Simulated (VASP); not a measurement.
# B18HN18 (a cell with a defect) in VASP: a series of runs

Aim: see how the results for B18HN18 (a cell with a defect) move with the level of theory and the settings. Levels: LDA, r2SCAN. Tasks: single point.

Everything below comes from runs of VASP 6.6.1. Logs are shortened: lines on timing, memory, paths and dates and some standing lists are left out, and cuts for length are marked.

### 1 The cell of the first run

The cell holds a defect, 37 atoms: a = 7.465 Å, b = 7.465 Å, c = 6.495 Å, α = 90.00°, β = 90.00°, γ = 120.00°.

### 2 Single point, LDA

INCAR

```
SYSTEM = B18HN18
PREC = Accurate
ENCUT = 520
EDIFF = 1E-6
ISMEAR = -1
SIGMA = 0.01
LREAL = Auto
LASPH = .True.
NELM = 120
ALGO = Normal
ISIF = 2
LWAVE = .False.
LCHARG = .True.
GGA = CA
LELF = .True.
LVHAR = .True.
NBANDS = 96
NELECT = 144.0
GGA_COMPAT = .False.
```

KPOINTS

```
Automatic mesh
0
Gamma
  1 1 1
  0.25 0.25 0.25
```

POSCAR

```
B18HN18
1.0
    7.4650312800      0.0000000000      0.0000000000
   -3.7325156400      6.4649067300      0.0000000000
    0.0000000000      0.0000000000      6.4954828800
B N H
18 18 1
Direct
    0.1500695000      0.2401284900      0.2449629000
    0.1796407400      0.0794284000      0.7432955500
    0.1488895300      0.5727442800      0.2548174500
    0.1784652400      0.4120490200      0.7531573200
    0.1502209800      0.9066718900      0.2433294800
    0.1783146500      0.7455036500      0.7547954400
    0.4816184600      0.2389678900      0.2479531000
    0.5128322600      0.0798685300      0.7514497200
    0.4811278500      0.5693513000      0.2671375100
    0.5127625600      0.4120629900      0.7493931400
    0.4814155300      0.9083343700      0.2689619200
    0.5067925700      0.7428272700      0.7507450400
    0.8157612000      0.2401103800      0.2488054000
    0.8474085300      0.0828405900      0.7310036400
    0.8156916200      0.5723001200      0.2467401900
    0.8469094200      0.4132027000      0.7503269900
    0.8217153000      0.9093372200      0.2471997900
    0.8471177500      0.7438259400      0.7291865200
    0.0679142600      0.1894818400      0.7416776400
    0.2595860400      0.1286686600      0.2441374900
    0.0689426900      0.5235047100      0.7540616100
    0.2606177000      0.4626948100      0.2564008700
    0.0677576900      0.8564044800      0.7421725200
    0.2607741800      0.7957676600      0.2559134700
    0.4021436200      0.1900015500      0.7485327000
    0.5927775600      0.1283798500      0.2527975500
    0.4015688200      0.5228554500      0.7563183400
    0.5928828200      0.4620616300      0.2509771400
    0.4017665000      0.8568564700      0.7597557100
    0.5977619700      0.7973978200      0.3001303200
    0.7356445800      0.1901047300      0.7472947700
    0.9269584800      0.1293175800      0.2417539800
    0.7357524400      0.5237976300      0.7455053600
    0.9263870800      0.4621714600      0.2496725100
    0.7307759300      0.8547807300      0.6978822300
    0.9267599400      0.7953139400      0.2383109000
    0.6646277400      0.8262839500      0.4990975800
```

Potentials or basis: VASP PAW LDA potentials, release 64 (B, N, H).

Started as:

```console
$ cat potpaw_LDA.64/B/POTCAR potpaw_LDA.64/N/POTCAR potpaw_LDA.64/H/POTCAR > POTCAR
$ mpirun -np 1 vasp_std > vasp.out
```

OUTCAR:

```text
SYSTEM = B18HN18
   PREC = Accurate
   ENCUT = 520
   EDIFF = 1E-6
   ISMEAR = -1
   LREAL = Auto
   LASPH = .True.
   NELM = 120
   ISIF = 2
   GGA = CA
   NELECT = 144.0

 ion  position               nearest neighbor table
   1  0.150  0.240  0.245-  20 1.43  22 1.44  32 1.44
   2  0.180  0.079  0.743-  19 1.43  25 1.44  23 1.44
   3  0.149  0.573  0.255-  22 1.43  34 1.44  24 1.44
   4  0.178  0.412  0.753-  21 1.43  19 1.44  27 1.44
   5  0.150  0.907  0.243-  24 1.43  20 1.44  36 1.45
   6  0.178  0.746  0.755-  23 1.43  21 1.44  29 1.44
[... 28 lines left out ...]
  35  0.731  0.855  0.698-  18 1.48  12 1.49  14 1.49
  36  0.927  0.795  0.238-  17 1.42  15 1.44   5 1.45
  37  0.665  0.826  0.499-

  LATTYP: Found a hexagonal cell.
 ALAT       =     7.4650312800
 C/A-ratio  =     0.8701213212

  Lattice vectors:

 A1 = (   7.4650312800,   0.0000000000,   0.0000000000)
 A2 = (  -3.7325156400,   6.4649067300,   0.0000000000)
 A3 = (   0.0000000000,   0.0000000000,   6.4954828800)

Analysis of symmetry for initial positions (statically):
=====================================================================
 Subroutine PRICEL returns:
 Original cell was already a primitive cell.

 Routine SETGRP: Setting up the symmetry group for a
 hexagonal supercell.

 Subroutine GETGRP returns: Found  1 space group operations
 (whereof  1 operations were pure point group operations)
 out of a pool of 24 trial point group operations.

The static configuration has the point symmetry C_1 .

Analysis of symmetry for dynamics (positions and initial velocities):
=====================================================================
 Subroutine PRICEL returns:
 Original cell was already a primitive cell.

 Routine SETGRP: Setting up the symmetry group for a
 hexagonal supercell.

 Subroutine GETGRP returns: Found  1 space group operations
 (whereof  1 operations were pure point group operations)
 out of a pool of 24 trial point group operations.

The dynamic configuration has the point symmetry C_1 .

 Subroutine INISYM returns: Found  1 space group operations
 (whereof  1 operations are pure point group operations),
 and found     1 'primitive' translations

----------------------------------------------------------------------------------------

                                     Primitive cell

  volume of cell :     313.4768

  direct lattice vectors                    reciprocal lattice vectors
     7.465031280  0.000000000  0.000000000     0.133957912  0.077340636  0.000000000
    -3.732515640  6.464906730  0.000000000     0.000000000  0.154681273  0.000000000
     0.000000000  0.000000000  6.495482880     0.000000000  0.000000000  0.153953142

  length of vectors
     7.465031280  7.465031281  6.495482880     0.154681273  0.154681273  0.153953142

  position of ions in fractional coordinates (direct lattice)
     0.150069500  0.240128490  0.244962900
     0.179640740  0.079428400  0.743295550
     0.148889530  0.572744280  0.254817450
     0.178465240  0.412049020  0.753157320
     0.150220980  0.906671890  0.243329480
     0.178314650  0.745503650  0.754795440
[... 29 lines left out ...]
     0.926759940  0.795313940  0.238310900
     0.664627740  0.826283950  0.499097580

  ion indices of the primitive-cell ions
   primitive index   ion index
                 1           1
                 2           2
                 3           3
                 4           4
                 5           5
                 6           6
[... 29 lines left out ...]
                36          36
                37          37

----------------------------------------------------------------------------------------

 KPOINTS: Automatic mesh

Automatic generation of k-mesh.
 Grid dimensions read from file:
 generate k-points for:    1    1    1

 Generating k-lattice:

  Cartesian coordinates                     Fractional coordinates (reciprocal lattice)
     0.133957912  0.077340636  0.000000000     1.000000000  0.000000000  0.000000000
     0.000000000  0.154681273  0.000000000     0.000000000  1.000000000  0.000000000
     0.000000000  0.000000000  0.153953142     0.000000000  0.000000000  1.000000000

  Length of vectors
     0.154681273  0.154681273  0.153953142

  Shift w.r.t. Gamma in fractional coordinates (k-lattice)
     0.250000000  0.250000000  0.250000000

 Subroutine IBZKPT returns following result:
 ===========================================

 Found      6 irreducible k-points:

 Following reciprocal coordinates:
            Coordinates               Weight
  0.250000  0.250000  0.250000      2.000000
 -0.250000  0.500000  0.250000      2.000000
  0.500000  0.250000  0.250000      2.000000
 -0.250000 -0.250000  0.250000      2.000000
  0.250000  0.500000  0.250000      2.000000
  0.500000 -0.250000  0.250000      2.000000
   k-points           NKPTS =      6   k-points in BZ     NKDIM =      6   number of bands    NBANDS=     96
   number of dos      NEDOS =    301   number of ions     NIONS =     37
   total plane-waves  NPLWV = 150528
   dimension x,y,z NGX =    56 NGY =   56 NGZ =   48
   dimension x,y,z NGXF=   112 NGYF=  112 NGZF=   96
   ions per type =              18  18   1
   NGX,Y,Z   is equivalent  to a cutoff of  12.47, 12.47, 12.29 a.u.
   NGXF,Y,Z  is equivalent  to a cutoff of  24.94, 24.94, 24.57 a.u.
 SYSTEM =  B18HN18
   PREC   = accura    normal or accurate (medium, high low for compatibility)
   ISTART =      0    job   : 0-new  1-cont  2-samecut
   ICHARG =      2    charge: 1-file 2-atom 10-const
   ISPIN  =      1    spin polarized calculation?
   LNONCOLLINEAR =      F non collinear calculations
   LSORBIT =      F    spin-orbit coupling
   LASPH  =      T    aspherical Exc in radial PAW
   ENCUT  =  520.0 eV  38.22 Ry    6.18 a.u.  13.88 13.88 12.08*2*pi/ulx,y,z
   NELM   =    120;   NELMIN=  2; NELMDL= -5     # of ELM steps
   EDIFF  = 0.1E-05   stopping-criterion for ELM
   LREAL  =      T    real-space projection
   EDIFFG = 0.1E-04   stopping-criterion for IOM
   NSW    =      0    number of steps for IOM
   IBRION =     -1    ionic relax: 0-MD 1-quasi-New 2-CG
   NFREE  =      0    steps in history (QN), initial steepest desc. (CG)
   ISIF   =      2    stress and relaxation
   ISYM   =      2    0-nonsym 1-usesym 2-fastsym
   POTIM  = 0.5000    time-step for ionic-motion
   TEBEG  =    0.0;   TEEND  =   0.0 temperature during run
   PSTRESS=    0.0 pullay stress
   NELECT =     144.0000    total number of electrons
   NUPDOWN=      -1.0000    fix difference up-down
   EMIN   =  10.00;   EMAX   =-10.00  energy-range for DOS
   EFERMI =   0.00;   METHOD = LEGACY
   ISMEAR =    -1;   SIGMA  =   0.01  broadening in eV -4-tet -1-fermi 0-gaus
   EFERMI_NEDOS =   21; number of points for ismear=-14 and -15
   IALGO  =     38    algorithm
   IMIX   =      4    mixing-type and parameters
     AMIX     =   0.40;   BMIX     =  1.00
     AMIX_MAG =   1.60;   BMIX_MAG =  1.00
  volume/ion in A,a.u.               =       8.47        57.17
  Fermi-wavevector in a.u.,A,eV,Ry     =   1.263166  2.387038 21.709310  1.595589
  Thomas-Fermi vector in A             =   2.396537
   LORBIT       =      0    0 simple, 1 ext, 2 COOP (PROOUT), +10 PAW based schemes
   GGA     = CA    functional components
   LHFCALC =     F    Hartree Fock is set to
   AEXX    =    0.0000 exact exchange contribution
   IVDW    =     0    specifies the selected vdW correction
   LEPSILON=     F    determine dielectric tensor
   LRPA    =     F    only Hartree local field effects (RPA)
 non-spin polarized calculation
  energy-cutoff  :      520.00
  volume of cell :      313.48
 maximum number of plane-waves:      8452
   NGX = 27   NGY = 27   NGZ = 25

 number of electron     144.0000002 magnetization

 Free energy of the ion-electron system (eV)
  ---------------------------------------------------
  ext. energy  EPLUGINS =         0.00000000
  ---------------------------------------------------
  free energy    TOTEN  =      -354.15179602 eV

  energy without entropy =     -354.15179602  energy(sigma->0) =     -354.15179602

 E-fermi :   2.6101     XC(G=0): -10.7009

 val. band max:        2.3460075676   @ k =   0.5000   0.2500   0.2500
 cond. band min:       6.4597756976   @ k =  -0.2500  -0.2500   0.2500
 fundamental gap:      4.1137681300
 Fermi energy:         2.6100964232

 k-point     1 :       0.2500    0.2500    0.2500
  band No.  band energies     occupation
      1     -15.0620      2.00000
      2     -14.5990      2.00000
      3     -14.4102      2.00000
      4     -14.1800      2.00000
      5     -14.0960      2.00000
      6     -13.9489      2.00000
[... 76 lines left out ...]
     83       9.0196      0.00000
     84       9.2684      0.00000

 k-point     2 :      -0.2500    0.5000    0.2500
  band No.  band energies     occupation
      1     -15.0656      2.00000
      2     -14.5923      2.00000
      3     -14.4065      2.00000
      4     -14.1895      2.00000
      5     -14.0892      2.00000
      6     -13.9564      2.00000
[... 76 lines left out ...]
     83       8.9975      0.00000
     84       9.4060      0.00000

 k-point     3 :       0.5000    0.2500    0.2500
  band No.  band energies     occupation
      1     -15.0660      2.00000
      2     -14.5873      2.00000
      3     -14.4118      2.00000
      4     -14.1834      2.00000
      5     -14.1002      2.00000
      6     -13.9515      2.00000
[... 76 lines left out ...]
     83       9.0065      0.00000
     84       9.3941      0.00000

 k-point     4 :      -0.2500   -0.2500    0.2500
  band No.  band energies     occupation
      1     -15.0647      2.00000
      2     -14.5873      2.00000
      3     -14.4141      2.00000
      4     -14.1803      2.00000
      5     -14.1037      2.00000
      6     -13.9485      2.00000
[... 76 lines left out ...]
     83       9.0272      0.00000
     84       9.3597      0.00000

 k-point     5 :       0.2500    0.5000    0.2500
  band No.  band energies     occupation
      1     -15.0651      2.00000
      2     -14.5951      2.00000
      3     -14.4039      2.00000
      4     -14.1891      2.00000
      5     -14.0894      2.00000
      6     -13.9566      2.00000
[... 76 lines left out ...]
     83       8.9851      0.00000
     84       9.3586      0.00000

 k-point     6 :       0.5000   -0.2500    0.2500
  band No.  band energies     occupation
      1     -15.0629      2.00000
      2     -14.6018      2.00000
      3     -14.4055      2.00000
      4     -14.1833      2.00000
      5     -14.0923      2.00000
      6     -13.9517      2.00000
[... 76 lines left out ...]
     83       9.0129      0.00000
     84       9.3252      0.00000
 [bands above 84 left out]

------------------------ aborting loop because EDIFF is reached ----------------------------------------

  FORCE on cell =-STRESS in cart. coord.  units (eV):
  Direction    XX          YY          ZZ          XY          YZ          ZX
  --------------------------------------------------------------------------------------
  -------------------------------------------------------------------------------------
  Total       -5.2256151     -6.2073557     -8.8666256     -0.9006991     -0.8604810     -1.6329529
  in kB      -26.7080796    -31.7257483    -45.3172570     -4.6034665     -4.3979122     -8.3460103
  external PRESSURE =     -34.5836950 kB  Pullay stress =       0.0000000 kB

 VOLUME and BASIS-vectors are now :
 -----------------------------------------------------------------------------
  energy-cutoff  :      520.00
  volume of cell :      313.48
      direct lattice vectors                 reciprocal lattice vectors
     7.465031280  0.000000000  0.000000000     0.133957912  0.077340636  0.000000000
    -3.732515640  6.464906730  0.000000000     0.000000000  0.154681273  0.000000000
     0.000000000  0.000000000  6.495482880     0.000000000  0.000000000  0.153953142

 POSITION                                       TOTAL-FORCE (eV/Angst)
 -----------------------------------------------------------------------------------
      0.22399      1.55241      1.59115        -0.167253      0.091951     -0.018609
      1.04456      0.51350      4.82806         0.182668     -0.122436      0.000612
     -1.02631      3.70274      1.65516        -0.183145      0.120138     -0.001168
     -0.20573      2.66386      4.89212         0.163333     -0.093872      0.019027
     -2.26276      5.86155      1.58054        -0.208458      0.066756      0.008313
     -1.45148      4.81961      4.90276         0.206391     -0.069256     -0.007596
[... 29 lines left out ...]
      3.94977      5.14163      1.54794         0.191682     -0.024104      0.076749
      1.87735      5.34185      3.24188        -0.003031     -0.003110      0.011394
 -----------------------------------------------------------------------------------
    total drift:                               -0.001909     -0.005903     -0.005056

  FREE ENERGIE OF THE ION-ELECTRON SYSTEM (eV)
  ---------------------------------------------------
  free  energy   TOTEN  =      -354.1517960241 eV

  energy  without entropy=     -354.1517960241  energy(sigma->0) =     -354.15179602
```

Wall time 3.3 min (1 thread of Intel Xeon 6975P-C (Granite Rapids), shared host); peak memory 0.36 GiB.

What came out:

```
Free energy   : -354.1518 eV
Largest force : 0.233 eV/Å
```

Forces in eV/Å, atoms in the order of the input:
```
B   -0.167  0.092 -0.019
B    0.183 -0.122  0.001
B   -0.183  0.120 -0.001
B    0.163 -0.094  0.019
B   -0.208  0.067  0.008
B    0.206 -0.069 -0.008
B   -0.178  0.129  0.016
B    0.178 -0.092 -0.003
B   -0.130  0.120  0.051
B    0.199 -0.099 -0.002
B   -0.145  0.066 -0.023
B    0.158 -0.048 -0.066
B   -0.196  0.099  0.001
B    0.130 -0.116 -0.051
B   -0.177  0.091  0.001
B    0.180 -0.128 -0.016
B   -0.162  0.046  0.073
B    0.148 -0.067  0.024
N   -0.158  0.097  0.015
N    0.178 -0.093  0.013
N   -0.177  0.092 -0.013
N    0.158 -0.096 -0.013
N   -0.186  0.116 -0.024
N    0.185 -0.116  0.025
N   -0.203  0.115  0.003
N    0.194 -0.088  0.027
N   -0.166  0.097 -0.021
N    0.137 -0.132  0.015
N   -0.189  0.024 -0.078
N    0.124 -0.070 -0.153
N   -0.137  0.133 -0.016
N    0.166 -0.095  0.020
N   -0.195  0.088 -0.029
N    0.202 -0.115 -0.003
N   -0.123  0.072  0.139
N    0.192 -0.024  0.077
H   -0.003 -0.003  0.011
```

Levels at points of the mesh, in eV from the Fermi level:
| k point | band 70 | band 71 | band 72 | band 73 | band 74 | band 75 |
| --- | --- | --- | --- | --- | --- | --- |
| (0.25, 0.25, 0.25) | -0.84 | -0.57 | -0.28 | 3.96 | 4.00 | 4.44 |

Caveat: the k points lie up to 0.97 Å⁻¹ apart; the cell carries a net charge on a neutralising background, which shifts energy and pressure; the cell is charged against a uniform background, so pressure and absolute levels hang on convention.

### 3 Single point, r2SCAN

POSCAR is that of step 2.

INCAR.step1

```
SYSTEM = B18HN18
PREC     = Accurate       ! precision mode
ENCUT    = 580            ! plane-wave cutoff, eV
ISMEAR   = -1             ! smearing method
SIGMA    = 0.01           ! smearing width, eV
LREAL    = Auto         
LASPH    = .True.         ! aspherical terms in the spheres
NELM     = 120            ! most SCF steps
NELECT   = 144.0        
NBANDS   = 96             ! bands
GGA      = PE             ! functional
ALGO     = Normal         ! electronic algorithm
EDIFF    = 1E-5           ! SCF threshold, eV
LWAVE    = .True.         ! write WAVECAR
LCHARG   = .False.        ! write CHGCAR
GGA_COMPAT= .False.
```

INCAR.step2

```
SYSTEM = B18HN18
PREC     = Accurate       ! precision mode
ENCUT    = 580            ! plane-wave cutoff, eV
EDIFF    = 1E-6           ! SCF threshold, eV
ISMEAR   = -1             ! smearing method
SIGMA    = 0.01           ! smearing width, eV
LREAL    = Auto         
LASPH    = .True.         ! aspherical terms in the spheres
NELM     = 120            ! most SCF steps
ALGO     = Normal         ! electronic algorithm
ISIF     = 2              ! what is computed and relaxed
LWAVE    = .False.        ! write WAVECAR
LCHARG   = .False.        ! write CHGCAR
METAGGA  = R2SCAN         ! meta-GGA
LMIXTAU  = .True.       
NELECT   = 144.0        
NBANDS   = 96             ! bands
ISTART   = 1            
GGA_COMPAT= .False.
```

KPOINTS is that of step 2.

Potentials or basis: VASP PAW PBE potentials, release 64 (B, N, H).

Started as:

```console
$ cat potpaw_PBE.64/B/POTCAR potpaw_PBE.64/N/POTCAR potpaw_PBE.64/H/POTCAR > POTCAR
$ cp INCAR.step1 INCAR
$ mpirun -np 1 vasp_std > vasp.out
$ cp INCAR.step2 INCAR
$ mpirun -np 1 vasp_std > vasp.out
```

Wall time 12 min (1 thread of Intel Xeon 6975P-C (Granite Rapids), shared host); peak memory 0.55 GiB.

Results (log left out):

```yaml
Free_energy: -353.8275 eV
Largest_force: 0.284 eV/Å
```

Forces on the atoms (eV/Å):
```
B   -0.138  0.086 -0.011
B    0.193 -0.118  0.007
B   -0.191  0.119 -0.007
B    0.139 -0.086  0.010
B   -0.203  0.093  0.020
B    0.201 -0.096 -0.021
B   -0.191  0.120  0.025
B    0.165 -0.073  0.003
B   -0.121  0.003  0.018
B    0.206 -0.119  0.005
B   -0.244  0.132 -0.058
B    0.061 -0.108 -0.033
B   -0.202  0.121 -0.006
B    0.129 -0.002 -0.017
B   -0.159  0.075 -0.004
B    0.197 -0.117 -0.026
B   -0.066  0.100  0.041
B    0.247 -0.126  0.059
N   -0.153  0.066  0.011
N    0.167 -0.102 -0.004
N   -0.168  0.101  0.004
N    0.150 -0.067 -0.009
N   -0.212  0.143 -0.032
N    0.208 -0.144  0.034
N   -0.196  0.124  0.001
N    0.218 -0.122  0.020
N   -0.127  0.135  0.016
N    0.119 -0.100  0.007
N   -0.142  0.042 -0.034
N    0.142 -0.066  0.007
N   -0.120  0.099 -0.006
N    0.125 -0.133 -0.018
N   -0.221  0.122 -0.022
N    0.193 -0.125 -0.001
N   -0.143  0.067 -0.024
N    0.142 -0.043  0.032
H   -0.004 -0.004  0.014
```

Levels at points of the mesh, in eV from the Fermi level:
```
           k point  band 68  band 69  band 70  band 71  band 72  band 73  band 74  band 75  band 76  band 77
(0.25, 0.25, 0.25)    -1.24    -0.95    -0.84    -0.58    -0.30     4.71     4.76     5.16     5.36     5.69
```

Caveat: the k points lie up to 0.97 Å⁻¹ apart; the cell carries a net charge on a neutralising background, which shifts energy and pressure; the cell is charged against a uniform background, so pressure and absolute levels hang on convention; the PAW data sets were made with another functional, which shifts forces and pressure a little.
